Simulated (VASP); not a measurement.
# Li28F27 (a cell with a defect) in VASP: electric field gradients with HSE06

Aim: the electric field gradients of Li28F27 (a cell with a defect) with HSE06.

All numbers are computed with VASP 6.6.1; they aren't measurements. Logs are shortened: lines on timing, memory, paths and dates and some standing lists are left out, and cuts for length are marked.

## 1. The cell of the first run

The cell holds a defect, 55 atoms: a = 8.499 Å, b = 8.499 Å, c = 8.499 Å, α = 60.00°, β = 60.00°, γ = 60.00°.

## 2. Electric field gradients, HSE06, collinear spin

POSCAR

```
Li28F27
1.0
    0.0000000000      6.0098815534      6.0098815534
    6.0098815534      0.0000000000      6.0098815534
    6.0098815534      6.0098815534      0.0000000000
Li F
28 27
Direct
    0.0003313977      0.0015004550      0.0009249258
    0.0004048989      0.0016310381      0.3294941928
   -0.0182278910      0.0558172387      0.6473925949
    0.0004344794      0.3301053714      0.0010005374
    0.0016896774      0.3320118220      0.3313145394
    0.0017443696      0.3317775494      0.6673346053
   -0.0180711185      0.6480901164      0.0549193088
    0.0017030287      0.6679286283      0.3311393124
   -0.0188964172      0.6476236605      0.6469535684
    0.3337430177     -0.0000039402     -0.0006334647
    0.3353803452      0.0016508532      0.3294194888
    0.3353004732      0.0015244465      0.6659095880
    0.3354164681      0.3300113126      0.0010601510
    0.3356655077      0.3326847653      0.3320607410
    0.3353372574      0.3301472372      0.6660663697
    0.3353024345      0.6665429779      0.0009441952
    0.3353466014      0.6666864532      0.3295314315
    0.3891937128      0.6481783383      0.6476660847
    0.6637187347      0.0016555645      0.0010170215
    0.6664181241      0.0019094650      0.3320430217
    0.6638128717      0.0016562796      0.6660482058
    0.6664349057      0.3326580222      0.0013155172
    0.6664022926      0.3326512706      0.3320516478
    0.6657426895      0.3320297663      0.6672720182
    0.6638354766      0.6666340095      0.0010403621
    0.6657584053      0.6678641722      0.3313803245
    0.6655380450      0.6679083764      0.6673018044
    0.0832536302      0.7497807921      0.7489014222
    0.1668298253      0.1668619400      0.1661833104
    0.1669140790      0.1719419373      0.4969580175
    0.1666731951      0.1667712751      0.8323145436
    0.1668891817      0.4976300449      0.1712921395
    0.1667433359      0.4974177845      0.4966790507
    0.1684072016      0.4973507949      0.8339119298
    0.1667109200      0.8328468836      0.1660928231
    0.1684409875      0.8344625815      0.4965336497
    0.1678893029      0.8335343688      0.8332149576
    0.5004289600      0.1667215960      0.1661035991
    0.5003018291      0.1666469014      0.4992864992
    0.5005112883      0.1668096599      0.8325204844
    0.5002948063      0.4999668617      0.1659996133
    0.5056736640      0.4975240291      0.4968103858
    0.5056639782      0.4975988991      0.8325788838
    0.5005097596      0.8330565528      0.1662021357
    0.5056316010      0.8330753180      0.4970463834
    0.5004049403      0.8328558631      0.8323718012
    0.8336655021      0.1666224424      0.1659607751
    0.8312320952      0.1719783274      0.4967343733
    0.8314023285      0.1718942734      0.8325430157
    0.8311960565      0.4974350305      0.1713014653
    0.8339847130      0.5001291990      0.4994507195
    0.8310273003      0.4973024203      0.8324938479
    0.8314769968      0.8330536204      0.1712604889
    0.8310770170      0.8330864061      0.4965835924
    0.8309402957      0.8344246966      0.8339070588
```

INCAR.step1

```
SYSTEM = Li28F27
PREC = Accurate
ENCUT = 520
ISMEAR = 0
SIGMA = 0.01
LREAL = Auto
LASPH = .TRUE.
NELM = 150
ALGO = Normal
ISIF = 2
LWAVE = .TRUE.
LCHARG = .FALSE.
ISPIN = 2
MAGMOM = 0.01 0.01 0.01 0.01 0.01 0.01 0.01 0.01 0.01 0 0.01 0.01 0.01 0 0.01 0.01 0.01 0.01 0.01 0 0.01 0 0 0.01 0.01 0.01 0.01 0.01 0 0 0 0 0 0.01 0 0.01 0.01 0 0 0 0 0 0 0 0 0 0 0 0 0 0 0 0 0 0.01
LORBIT = 11
NUPDOWN = 1.0
GGA = PE
EDIFF = 1E-5
NBANDS = 174
LUSENCCL = .FALSE.
```

INCAR.step2

```
SYSTEM = Li28F27
PREC = Accurate
ENCUT = 520
EDIFF = 1E-8
ISMEAR = 0
SIGMA = 0.01
LREAL = Auto
LASPH = .TRUE.
NELM = 150
ALGO = Normal
ISIF = 2
LWAVE = .FALSE.
LCHARG = .FALSE.
ISPIN = 2
MAGMOM = 0.01 0.01 0.01 0.01 0.01 0.01 0.01 0.01 0.01 0 0.01 0.01 0.01 0 0.01 0.01 0.01 0.01 0.01 0 0.01 0 0 0.01 0.01 0.01 0.01 0.01 0 0 0 0 0 0.01 0 0.01 0.01 0 0 0 0 0 0 0 0 0 0 0 0 0 0 0 0 0 0.01
LORBIT = 11
NUPDOWN = 1.0
GGA = PE
LHFCALC = .TRUE.
HFSCREEN = 0.2079
PRECFOCK = Fast
LEFG = .TRUE.
ISTART = 1
NBANDS = 174
LUSENCCL = .FALSE.
```

KPOINTS

```
regular mesh
0
G
  1 1 1
  0 0 0
```

Potentials or basis: VASP PAW PBE potentials, release 64 (Li_sv, F).

The run is started by

```sh
$ cat potpaw_PBE.64/Li_sv/POTCAR potpaw_PBE.64/F/POTCAR > POTCAR
$ cp INCAR.step1 INCAR
$ mpirun -np 1 vasp_std > vasp.out
$ cp INCAR.step2 INCAR
$ mpirun -np 1 vasp_std > vasp.out
```

OUTCAR:

```text
SYSTEM = Li28F27
   PREC = Accurate
   ENCUT = 520
   EDIFF = 1E-8
   ISMEAR = 0
   LREAL = Auto
   LASPH = .TRUE.
   NELM = 150
   ISIF = 2
   ISPIN = 2
   LORBIT = 11
   NUPDOWN = 1.0
   GGA = PE
   LHFCALC = .TRUE.
   HFSCREEN = 0.2079
   PRECFOCK = Fast
   ISTART = 1

 ion  position               nearest neighbor table
   1  0.000  0.002  0.001-  47 1.98  35 1.99  31 1.99  37 2.02  53 2.03  49 2.03
   2  0.000  0.002  0.329-  47 1.98  29 1.99  35 2.00  36 2.01  48 2.03  54 2.03
   3  0.982  0.056  0.647-  48 1.83  49 1.83  30 1.83  28 2.12   6 2.53  24 2.53   5 2.53
   4  0.000  0.330  0.001-  47 1.98  29 1.99  31 2.00  34 2.01  50 2.03  52 2.03
   5  0.002  0.332  0.331-  29 1.98  48 1.99  50 1.99  32 1.99  30 1.99  51 2.02   3 2.53   7 2.53

   6  0.002  0.332  0.667-  31 1.98  30 1.99  49 1.99  33 1.99  52 1.99  51 2.02   9 2.52   3 2.53

   7  0.982  0.648  0.055-  53 1.83  32 1.83  50 1.83  28 2.12  37 2.25  34 2.25   8 2.53   5 2.53
                            26 2.53
   8  0.002  0.668  0.331-  35 1.98  53 1.98  32 1.98  33 1.99  54 1.99  51 2.02   9 2.52   7 2.53

   9  0.981  0.648  0.647-  54 1.83  52 1.83  33 1.83  28 2.13  27 2.52   6 2.52   8 2.52
  10  0.334  1.000  0.999-  40 2.00  44 2.00  29 2.01  31 2.01  46 2.01  35 2.01
  11  0.335  0.002  0.329-  38 1.98  29 1.99  44 1.99  36 2.01  30 2.03  45 2.03
  12  0.335  0.002  0.666-  39 1.98  46 1.99  31 1.99  37 2.02  45 2.03  30 2.03
  13  0.335  0.330  0.001-  38 1.98  29 1.99  40 1.99  34 2.01  43 2.03  32 2.03
  14  0.336  0.333  0.332-  33 1.98  30 1.98  32 1.98  39 1.99  41 1.99  38 1.99
  15  0.335  0.330  0.666-  39 1.98  40 1.99  31 2.00  34 2.01  42 2.03  33 2.03
  16  0.335  0.667  0.001-  41 1.98  46 1.99  35 1.99  37 2.01  43 2.03  32 2.03
  17  0.335  0.667  0.330-  41 1.98  44 1.99  35 2.00  36 2.01  42 2.03  33 2.03
  18  0.389  0.648  0.648-  45 1.83  43 1.83  42 1.84  28 2.12  37 2.25  34 2.25  36 2.25  27 2.53
                            24 2.53  26 2.53
  19  0.664  0.002  0.001-  38 1.98  40 1.99  44 1.99  55 2.01  49 2.03  53 2.03
  20  0.666  0.002  0.332-  54 1.98  45 1.98  53 1.98  38 1.99  47 2.00  39 2.00
  21  0.664  0.002  0.666-  39 1.98  40 1.99  46 2.00  55 2.01  48 2.03  54 2.03
  22  0.666  0.333  0.001-  52 1.98  43 1.98  49 1.98  47 1.99  38 1.99  41 2.00
  23  0.666  0.333  0.332-  48 1.98  50 1.98  42 1.98  39 2.00  47 2.00  41 2.00
  24  0.666  0.332  0.667-  40 1.99  42 1.99  48 1.99  43 1.99  49 1.99  51 2.02   3 2.53  18 2.53
[... 8 lines left out ...]
  29  0.167  0.167  0.166-   5 1.98   4 1.99   2 1.99  13 1.99  11 1.99  10 2.01
  30  0.167  0.172  0.497-   3 1.83  14 1.98   6 1.99   5 1.99  12 2.03  11 2.03
  31  0.167  0.167  0.832-   6 1.98   1 1.99  12 1.99   4 2.00  15 2.00  10 2.01
  32  0.167  0.498  0.171-   7 1.83  14 1.98   8 1.98   5 1.99  16 2.03  13 2.03
  33  0.167  0.497  0.497-   9 1.83  14 1.98   8 1.99   6 1.99  17 2.03  15 2.03
  34  0.168  0.497  0.834-  28 1.75  13 2.01  15 2.01   4 2.01  18 2.25   7 2.25
  35  0.167  0.833  0.166-   8 1.98  16 1.99   1 1.99  17 2.00   2 2.00  10 2.01
  36  0.168  0.834  0.497-  28 1.75  11 2.01  17 2.01   2 2.01  18 2.25
  37  0.168  0.834  0.833-  28 1.75  16 2.01  12 2.02   1 2.02  18 2.25   7 2.25
  38  0.500  0.167  0.166-  13 1.98  11 1.98  19 1.98  14 1.99  20 1.99  22 1.99
  39  0.500  0.167  0.499-  12 1.98  21 1.98  15 1.98  14 1.99  20 2.00  23 2.00
  40  0.501  0.167  0.833-  24 1.99  21 1.99  15 1.99  19 1.99  13 1.99  10 2.00
  41  0.500  0.500  0.166-  16 1.98  25 1.98  17 1.98  14 1.99  22 2.00  23 2.00
  42  0.506  0.498  0.497-  18 1.84  23 1.98  26 1.99  24 1.99  17 2.03  15 2.03
[... 10 lines left out ...]
  53  0.831  0.833  0.171-   7 1.83  20 1.98   8 1.98  26 1.99   1 2.03  19 2.03
  54  0.831  0.833  0.497-   9 1.83  20 1.98   8 1.99  27 1.99   2 2.03  21 2.03
  55  0.831  0.834  0.834-  28 1.75  19 2.01  25 2.01  21 2.01

  LATTYP: Found a face centered cubic cell.
 ALAT       =    12.0197631068

  Lattice vectors:

 A1 = (   0.0000000000,   6.0098815534,   6.0098815534)
 A2 = (   6.0098815534,   0.0000000000,   6.0098815534)
 A3 = (   6.0098815534,   6.0098815534,   0.0000000000)

Analysis of symmetry for initial positions (statically):
=====================================================================
 Subroutine PRICEL returns:
[... 443 lines left out ...]
      3     -45.6608      1.00000
      4     -45.6575      1.00000
      5     -45.5508      1.00000
      6     -45.3759      1.00000
[... 140 lines left out ...]
    147      12.5574      0.00000
    148      12.5670      0.00000
 [bands above 148 left out]

------------------------ aborting loop because EDIFF is reached ----------------------------------------

  FORCE on cell =-STRESS in cart. coord.  units (eV):
  Direction    XX          YY          ZZ          XY          YZ          ZX
  --------------------------------------------------------------------------------------
  -------------------------------------------------------------------------------------
  Total       14.9672398     14.9979953     14.9782173     -0.0696565     -0.0488874     -0.0655055
  in kB       55.2362981     55.3498008     55.2768103     -0.2570659     -0.1804180     -0.2417468
  external PRESSURE =      55.2876364 kB  Pullay stress =       0.0000000 kB

 VOLUME and BASIS-vectors are now :
 -----------------------------------------------------------------------------
  energy-cutoff  :      520.00
  volume of cell :      434.14
      direct lattice vectors                 reciprocal lattice vectors
     0.000000000  6.009881553  6.009881553    -0.083196315  0.083196315  0.083196315
     6.009881553  0.000000000  6.009881553     0.083196315 -0.083196315  0.083196315
     6.009881553  6.009881553  0.000000000     0.083196315  0.083196315 -0.083196315

 POSITION                                       TOTAL-FORCE (eV/Angst)
 -----------------------------------------------------------------------------------
      0.01458      0.00755      0.01101        -0.004939      0.004830      0.002828
      1.99002      1.98265      0.01224        -0.008150      0.003895      0.000049
      4.22621      9.79109      6.23579         0.008837     -0.005174      0.009441
      1.98991      0.00862      1.98651        -0.004335      0.000144      0.003108
      3.98651      2.00132      2.00551         0.002758      0.000575      0.001940
      6.00455      4.02109      2.00443         0.001169      0.001371      0.001700
[... 47 lines left out ...]
      7.99116      7.97908     10.00143         0.008848      0.003099      0.007926
     10.02648     10.00554     10.00865         0.018435     -0.016021     -0.015629
 -----------------------------------------------------------------------------------
    total drift:                                0.030025     -0.007317      0.008534

  FREE ENERGIE OF THE ION-ELECTRON SYSTEM (eV)
  ---------------------------------------------------
  free  energy   TOTEN  =      -304.0503543992 eV

  energy  without entropy=     -304.0503543992  energy(sigma->0) =     -304.05035440

 Electric field gradients (V/A^2)
---------------------------------------------------------------------
 ion       V_xx      V_yy      V_zz      V_xy      V_xz      V_yz
---------------------------------------------------------------------
   1      -0.047     0.023     0.024     0.016     0.014    -0.016
   2       0.032    -0.063     0.031     0.009     0.021    -0.015
   3       0.001    -0.001    -0.001    -0.962     0.966    -0.958
   4       0.030     0.031    -0.061     0.022     0.009    -0.016
   5      -0.331     0.166     0.165    -0.003    -0.004    -0.558
   6       0.168    -0.337     0.170     0.002     0.565     0.002
[... 47 lines left out ...]
  54       0.484    -1.034     0.551    -5.012     0.220    -5.014
  55       0.001    -0.001     0.000    -2.641    -2.649     2.585
---------------------------------------------------------------------

 Electric field gradients after diagonalization (V/A^2)
 (convention: |V_zz| > |V_xx| > |V_yy|)
----------------------------------------------------------------------
 ion       V_xx      V_yy      V_zz     asymmetry (V_yy - V_xx)/ V_zz
----------------------------------------------------------------------
   1       0.039     0.015    -0.054       0.438
   2       0.053     0.014    -0.067       0.578
   3      -0.966    -0.958     1.924       0.004
   4       0.053     0.013    -0.066       0.605
   5      -0.393    -0.330     0.723       0.087
   6      -0.397    -0.337     0.734       0.081
[... 47 lines left out ...]
  54       6.996     0.297    -7.293       0.918
  55      -2.665    -2.585     5.251       0.015
----------------------------------------------------------------------

           NMR quadrupolar parameters

 Cq : quadrupolar parameter    Cq=e*Q*V_zz/h
 eta: asymmetry parameters     (V_yy - V_xx)/ V_zz
 Q  : nuclear electric quadrupole moment in mb (millibarn)
----------------------------------------------------------------------
 ion       Cq(MHz)       eta       Q (mb)
----------------------------------------------------------------------
   1      -0.000       0.438       1.000
   2      -0.000       0.578       1.000
   3       0.005       0.004       1.000
   4      -0.000       0.605       1.000
   5       0.002       0.087       1.000
   6       0.002       0.081       1.000
[... 47 lines left out ...]
  54      -0.018       0.918       1.000
  55       0.013       0.015       1.000
----------------------------------------------------------------------

 total charge

# of ion       s       p       d       tot
------------------------------------------
    1        2.019   0.050   0.000   2.068
    2        2.019   0.050   0.000   2.068
    3        2.030   0.069   0.000   2.099
    4        2.019   0.050   0.000   2.068
    5        2.021   0.053   0.000   2.074
    6        2.021   0.054   0.000   2.074
[... 47 lines left out ...]
   54        1.743   4.450   0.000   6.193
   55        1.749   4.432   0.000   6.180
--------------------------------------------------
tot        103.675 121.594   0.000 225.269

 magnetization (x)

# of ion       s       p       d       tot
------------------------------------------
    1        0.005   0.001   0.000   0.006
    2        0.005   0.001   0.000   0.006
    3        0.009   0.004   0.000   0.012
    4        0.005   0.001   0.000   0.006
    5        0.005   0.000   0.000   0.005
    6        0.005   0.000   0.000   0.005
[... 47 lines left out ...]
   54        0.005  -0.002   0.000   0.003
   55        0.011  -0.006   0.000   0.005
--------------------------------------------------
tot          0.293  -0.040   0.000   0.253
```

It took 16 min on 1 × NVIDIA H100 80GB with 1 thread of AMD EPYC 7R13 (Zen 3), shared host; peak memory 1.6 GiB.

Results:

* Free energy: -304.0504 eV
* Largest force: 0.029 eV/Å
* Net moment: 1.00 μB per cell
* Largest electric field gradient by atom: Li -0.1, +1.9, +0.7, +0.0 (each value once); F -1.1, -7.4, -0.6, -7.3, +5.3, -0.7, +5.6, +1.0, -1.2, -0.8, +0.1 (each value once) V/Å²
* Valence electrons inside the program's atomic spheres: Li 2.07, 2.10, 2.18 (each value once); F 6.18, 6.19 (each value once)

Forces on the atoms (eV/Å):
```
Li  -0.005  0.005  0.003
Li  -0.008  0.004  0.000
Li   0.009 -0.005  0.009
Li  -0.004  0.000  0.003
Li   0.003  0.001  0.002
Li   0.001  0.001  0.002
Li   0.008  0.009 -0.007
Li  -0.001  0.001  0.001
Li  -0.006 -0.009 -0.010
Li  -0.004 -0.003 -0.007
Li  -0.003  0.002 -0.007
Li   0.002  0.004 -0.003
Li   0.000 -0.007  0.001
Li   0.008 -0.004 -0.003
Li   0.004 -0.003 -0.002
Li   0.002 -0.002  0.002
Li   0.002 -0.005  0.000
Li  -0.003  0.009  0.007
Li  -0.008  0.001 -0.002
Li  -0.005  0.008 -0.004
Li  -0.001  0.001 -0.007
Li  -0.003 -0.006  0.009
Li   0.004  0.003  0.005
Li   0.006 -0.003  0.004
Li   0.000 -0.007  0.001
Li   0.005  0.003 -0.001
Li   0.003 -0.003 -0.004
Li   0.002  0.013  0.006
F   -0.003  0.001  0.001
F   -0.007 -0.006 -0.007
F    0.002  0.013  0.006
F   -0.010 -0.004 -0.008
F    0.001  0.009  0.002
F   -0.014  0.012 -0.016
F    0.008  0.004  0.017
F   -0.013 -0.018  0.015
F    0.011  0.009  0.012
F   -0.002  0.002  0.002
F   -0.006 -0.001  0.013
F    0.001  0.002  0.004
F   -0.010  0.013 -0.004
F    0.001  0.003 -0.001
F   -0.010 -0.003 -0.009
F    0.003  0.000  0.008
F   -0.006 -0.009  0.000
F    0.017  0.003  0.009
F    0.011 -0.003 -0.004
F    0.003 -0.001 -0.001
F   -0.005 -0.006 -0.011
F    0.001  0.002  0.000
F   -0.010 -0.009 -0.012
F    0.004  0.008  0.001
F   -0.001 -0.016 -0.006
F    0.009  0.003  0.008
F    0.018 -0.016 -0.016
```

Electric field gradients, principal values (V/Å²):
| atom | least | middle | greatest (by size) |
| --- | --- | --- | --- |
| 1 Li | 0.015 | 0.039 | -0.054 |
| 2 Li | 0.014 | 0.053 | -0.067 |
| 3 Li | -0.958 | -0.966 | 1.924 |
| 4 Li | 0.013 | 0.053 | -0.066 |
| 5 Li | -0.330 | -0.393 | 0.723 |
| 6 Li | -0.337 | -0.397 | 0.734 |
| 7 Li | -0.956 | -0.963 | 1.918 |
| 8 Li | -0.337 | -0.394 | 0.731 |
| 9 Li | -0.967 | -0.972 | 1.939 |
| 10 Li | 0.000 | -0.003 | 0.004 |
| 11 Li | 0.016 | 0.056 | -0.073 |
| 12 Li | 0.016 | 0.040 | -0.057 |
| 13 Li | 0.016 | 0.055 | -0.071 |
| 14 Li | 0.044 | 0.050 | -0.094 |
| 15 Li | 0.014 | 0.052 | -0.067 |
| 16 Li | 0.017 | 0.039 | -0.056 |
| 17 Li | 0.016 | 0.051 | -0.067 |
| 18 Li | -0.954 | -0.967 | 1.921 |
| 19 Li | 0.014 | 0.057 | -0.071 |
| 20 Li | 0.042 | 0.049 | -0.091 |
| 21 Li | 0.014 | 0.055 | -0.069 |
| 22 Li | 0.040 | 0.050 | -0.091 |
| 23 Li | 0.044 | 0.049 | -0.092 |
| 24 Li | -0.324 | -0.392 | 0.717 |
| 25 Li | 0.014 | 0.053 | -0.068 |
| 26 Li | -0.321 | -0.389 | 0.711 |
| 27 Li | -0.342 | -0.391 | 0.733 |
| 28 Li | -0.015 | -0.021 | 0.036 |
| 29 F | 0.333 | 0.804 | -1.137 |
| 30 F | 0.324 | 7.048 | -7.373 |
| 31 F | 0.148 | 0.492 | -0.640 |
| 32 F | 0.312 | 7.071 | -7.383 |
| 33 F | 0.289 | 7.007 | -7.295 |
| 34 F | -2.551 | -2.774 | 5.325 |
| 35 F | 0.166 | 0.533 | -0.699 |
| 36 F | -2.568 | -2.718 | 5.286 |
| 37 F | -2.773 | -2.862 | 5.635 |
| 38 F | -0.491 | -0.524 | 1.015 |
| 39 F | -0.427 | -0.560 | 0.987 |
| 40 F | 0.356 | 0.807 | -1.162 |
| 41 F | -0.431 | -0.553 | 0.984 |
| 42 F | 0.235 | 7.049 | -7.284 |
| 43 F | 0.290 | 7.096 | -7.386 |
| 44 F | 0.366 | 0.815 | -1.181 |
| 45 F | 0.295 | 7.070 | -7.365 |
| 46 F | 0.203 | 0.563 | -0.766 |
| 47 F | -0.444 | -0.592 | 1.036 |
| 48 F | 0.279 | 7.040 | -7.319 |
| 49 F | 0.321 | 7.049 | -7.370 |
| 50 F | 0.262 | 7.029 | -7.291 |
| 51 F | -0.029 | -0.045 | 0.074 |
| 52 F | 0.295 | 7.008 | -7.303 |
| 53 F | 0.314 | 7.036 | -7.350 |
| 54 F | 0.297 | 6.996 | -7.293 |
| 55 F | -2.585 | -2.665 | 5.251 |

Caveat: the k points lie up to 0.91 Å⁻¹ apart, too coarse for converged energies, forces and pressures; the cutoff is under 1.25 times the usual one of these potentials, so pressure, stress and relaxed cells hold a basis-set (Pulay) error; without QUAD_EFG the Cq values of the log hold for a quadrupole moment of 1 mb, not for the nuclei; the PAW data sets were made with another functional, which shifts forces and pressure a little; the total moment is fixed, so each spin has its own Fermi level and the state may be an excited one.
